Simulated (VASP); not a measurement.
# Na16S7Cl (a cell with a defect) in VASP: a series of runs, part 2 of 2

VASP 6.6.1. Earlier steps stand in the parts before.

## 3. Electric field gradients, PBE

The input, INCAR:

```
SYSTEM = RbNa15S8
ALGO = Fast
EDIFF = 1E-8
ENCUT = 520
GGA = PE
ISIF = 2
ISMEAR = -1
LASPH = .TRUE.
LCHARG = .FALSE.
LEFG = .TRUE.
LREAL = Auto
LWAVE = .FALSE.
NBANDS = 99
NELM = 100
PREC = Accurate
SIGMA = 0.01
```

The input, KPOINTS:

```
k-points
0
G
  3 3 3
  0 0 0
```

The input, POSCAR:

```
RbNa15S8
1.0
    0.0000000000      6.4983089786      6.4983089786
    6.4983089786      0.0000000000      6.4983089786
    6.4983089786      6.4983089786      0.0000000000
Rb Na S
1 15 8
Direct
    0.1250000000      0.1250000000      0.1250000000
    0.1250000000      0.1250000000      0.6250000000
    0.1250000000      0.6250000000      0.1250000000
    0.1250000000      0.6250000000      0.6250000000
    0.6250000000      0.1250000000      0.1250000000
    0.6250000000      0.1250000000      0.6250000000
    0.6250000000      0.6250000000      0.1250000000
    0.6250000000      0.6250000000      0.6250000000
    0.3750000000      0.3750000000      0.3750000000
    0.3750000000      0.3750000000      0.8750000000
    0.3750000000      0.8750000000      0.3750000000
    0.3750000000      0.8750000000      0.8750000000
    0.8750000000      0.3750000000      0.3750000000
    0.8750000000      0.3750000000      0.8750000000
    0.8750000000      0.8750000000      0.3750000000
    0.8750000000      0.8750000000      0.8750000000
    0.0000000000      0.0000000000      0.0000000000
    0.0000000000      0.0000000000      0.5000000000
    0.0000000000      0.5000000000      0.0000000000
    0.0000000000      0.5000000000      0.5000000000
    0.5000000000      0.0000000000      0.0000000000
    0.5000000000      0.0000000000      0.5000000000
    0.5000000000      0.5000000000      0.0000000000
    0.5000000000      0.5000000000      0.5000000000
```

Potentials or basis: VASP PAW PBE potentials, release 64 (Rb_sv, Na_pv, S).

Command:

```bash
$ cat potpaw_PBE.64/Rb_sv/POTCAR potpaw_PBE.64/Na_pv/POTCAR potpaw_PBE.64/S/POTCAR > POTCAR
$ mpirun -np 1 vasp_std > vasp.out
```

OUTCAR:

```text
SYSTEM = RbNa15S8
   EDIFF = 1E-8
   ENCUT = 520
   GGA = PE
   ISIF = 2
   ISMEAR = -1
   LASPH = .TRUE.
   LREAL = Auto
   NELM = 100
   PREC = Accurate

 ion  position               nearest neighbor table
   1  0.125  0.125  0.125-  17 2.81  18 2.81  19 2.81  21 2.81  14 3.25  15 3.25  10 3.25  11 3.25
                            12 3.25  13 3.25
   2  0.125  0.125  0.625-
   3  0.125  0.625  0.125-
   4  0.125  0.625  0.625-
   5  0.625  0.125  0.125-
   6  0.625  0.125  0.625-
   7  0.625  0.625  0.125-
   8  0.625  0.625  0.625-
   9  0.375  0.375  0.375-
  10  0.375  0.375  0.875-   1 3.25
  11  0.375  0.875  0.375-   1 3.25
  12  0.375  0.875  0.875-   1 3.25
  13  0.875  0.375  0.375-   1 3.25
  14  0.875  0.375  0.875-   1 3.25
  15  0.875  0.875  0.375-   1 3.25
  16  0.875  0.875  0.875-
  17  0.000  0.000  0.000-   1 2.81
  18  0.000  0.000  0.500-   1 2.81
  19  0.000  0.500  0.000-   1 2.81
  20  0.000  0.500  0.500-
  21  0.500  0.000  0.000-   1 2.81
  22  0.500  0.000  0.500-
  23  0.500  0.500  0.000-
  24  0.500  0.500  0.500-

  LATTYP: Found a face centered cubic cell.
 ALAT       =    12.9966179572

  Lattice vectors:

 A1 = (   0.0000000000,   6.4983089786,   6.4983089786)
 A2 = (   6.4983089786,   0.0000000000,   6.4983089786)
 A3 = (   6.4983089786,   6.4983089786,   0.0000000000)

Analysis of symmetry for initial positions (statically):
=====================================================================
 Subroutine PRICEL returns:
 Original cell was already a primitive cell.

 Routine SETGRP: Setting up the symmetry group for a
 face centered cubic supercell.

[... 595 lines left out ...]
 VOLUME and BASIS-vectors are now :
 -----------------------------------------------------------------------------
  energy-cutoff  :      520.00
  volume of cell :      548.82
      direct lattice vectors                 reciprocal lattice vectors
     0.000000000  6.498308979  6.498308979    -0.076943094  0.076943094  0.076943094
     6.498308979  0.000000000  6.498308979     0.076943094 -0.076943094  0.076943094
     6.498308979  6.498308979  0.000000000     0.076943094  0.076943094 -0.076943094

 POSITION                                       TOTAL-FORCE (eV/Angst)
 -----------------------------------------------------------------------------------
      1.62458      1.62458      1.62458        -0.000000     -0.000000     -0.000000
      4.87373      4.87373      1.62458        -0.000000     -0.000000     -0.062525
      4.87373      1.62458      4.87373        -0.000000     -0.062525     -0.000000
      8.12289      4.87373      4.87373         0.062525     -0.000000     -0.000000
      1.62458      4.87373      4.87373        -0.062525     -0.000000     -0.000000
      4.87373      8.12289      4.87373        -0.000000      0.062525     -0.000000
[... 16 lines left out ...]
      3.24915      3.24915      6.49831         0.007518      0.007518     -0.007518
      6.49831      6.49831      6.49831        -0.007518     -0.007518     -0.007518
 -----------------------------------------------------------------------------------
    total drift:                                0.000001      0.000001      0.000001

  FREE ENERGIE OF THE ION-ELECTRON SYSTEM (eV)
  ---------------------------------------------------
  free  energy   TOTEN  =       -77.8925562362 eV

  energy  without entropy=      -77.8925562362  energy(sigma->0) =      -77.89255624

 Electric field gradients (V/A^2)
---------------------------------------------------------------------
 ion       V_xx      V_yy      V_zz      V_xy      V_xz      V_yz
---------------------------------------------------------------------
   1      -0.000     0.000     0.000    -0.002    -0.002    -0.002
   2       0.272     0.272    -0.544    -0.038    -0.003    -0.003
   3       0.272    -0.544     0.272    -0.003    -0.038    -0.003
   4      -0.543     0.271     0.271    -0.003    -0.003     0.032
   5      -0.544     0.272     0.272    -0.003    -0.003    -0.038
   6       0.271    -0.543     0.271    -0.003     0.032    -0.003
[... 16 lines left out ...]
  23       0.000     0.000    -0.000     0.076    -0.077    -0.077
  24      -0.000    -0.000    -0.000     0.076     0.076     0.076
---------------------------------------------------------------------

 Electric field gradients after diagonalization (V/A^2)
 (convention: |V_zz| > |V_xx| > |V_yy|)
----------------------------------------------------------------------
 ion       V_xx      V_yy      V_zz     asymmetry (V_yy - V_xx)/ V_zz
----------------------------------------------------------------------
   1       0.002     0.002    -0.003       0.000
   2       0.310     0.234    -0.544       0.139
   3       0.310     0.234    -0.544       0.139
   4       0.304     0.239    -0.543       0.119
   5       0.310     0.234    -0.544       0.139
   6       0.304     0.239    -0.543       0.119
[... 16 lines left out ...]
  23      -0.078    -0.076     0.154       0.008
  24      -0.076    -0.076     0.153       0.000
----------------------------------------------------------------------

           NMR quadrupolar parameters

 Cq : quadrupolar parameter    Cq=e*Q*V_zz/h
 eta: asymmetry parameters     (V_yy - V_xx)/ V_zz
 Q  : nuclear electric quadrupole moment in mb (millibarn)
----------------------------------------------------------------------
 ion       Cq(MHz)       eta       Q (mb)
----------------------------------------------------------------------
   1      -0.000       0.000       1.000
   2      -0.001       0.139       1.000
   3      -0.001       0.139       1.000
   4      -0.001       0.119       1.000
   5      -0.001       0.139       1.000
   6      -0.001       0.119       1.000
[... 16 lines left out ...]
  23       0.000       0.008       1.000
  24       0.000       0.000       1.000
----------------------------------------------------------------------
```

Wall time 18 min (1 thread of AMD EPYC 9R45 (Zen 5), shared host); peak memory 0.78 GiB.

What came out:

* Free energy: -77.8926 eV
* Pressure: 2.8 GPa
* Largest force: 1.331 eV/Å
* Band gap on the k mesh: 2.45 eV, indirect (least direct gap 2.52 eV)

Forces in eV/Å, atoms in the order of the input:
```
Rb   0.000  0.000  0.000
Na   0.000  0.000 -0.063
Na   0.000 -0.063  0.000
Na   0.063  0.000  0.000
Na  -0.063  0.000  0.000
Na   0.000  0.063  0.000
Na   0.000  0.000  0.063
Na   0.000  0.000  0.000
Na   0.000  0.000  0.000
Na   0.000  0.000  0.119
Na   0.000  0.119  0.000
Na  -0.119  0.000  0.000
Na   0.119  0.000  0.000
Na   0.000 -0.119  0.000
Na   0.000  0.000 -0.119
Na   0.000  0.000  0.000
S   -0.769 -0.769 -0.769
S    0.769  0.769 -0.769
S    0.769 -0.769  0.769
S   -0.008  0.008  0.008
S   -0.769  0.769  0.769
S    0.008 -0.008  0.008
S    0.008  0.008 -0.008
S   -0.008 -0.008 -0.008
```

Electric field gradients, principal values (V/Å²):
```
 atom     Vxx     Vyy      Vzz
 1 Rb   0.002   0.002   -0.003
 2 Na   0.234   0.310   -0.544
 3 Na   0.234   0.310   -0.544
 4 Na   0.239   0.304   -0.543
 5 Na   0.234   0.310   -0.544
 6 Na   0.239   0.304   -0.543
 7 Na   0.239   0.304   -0.543
 8 Na   0.003   0.003   -0.006
 9 Na   0.003   0.003   -0.006
10 Na  -0.419  -1.004    1.423
11 Na  -0.419  -1.004    1.423
12 Na  -0.413  -1.010    1.423
13 Na  -0.419  -1.004    1.423
14 Na  -0.413  -1.010    1.423
15 Na  -0.413  -1.010    1.423
16 Na   0.003   0.003   -0.006
 17 S  18.629  18.629  -37.258
 18 S  18.628  18.629  -37.257
 19 S  18.628  18.629  -37.257
 20 S  -0.076  -0.078    0.154
 21 S  18.628  18.629  -37.257
 22 S  -0.076  -0.078    0.154
 23 S  -0.076  -0.078    0.154
 24 S  -0.076  -0.076    0.153
```

A hybrid or GW would open this gap; PBE tends to underestimate it.
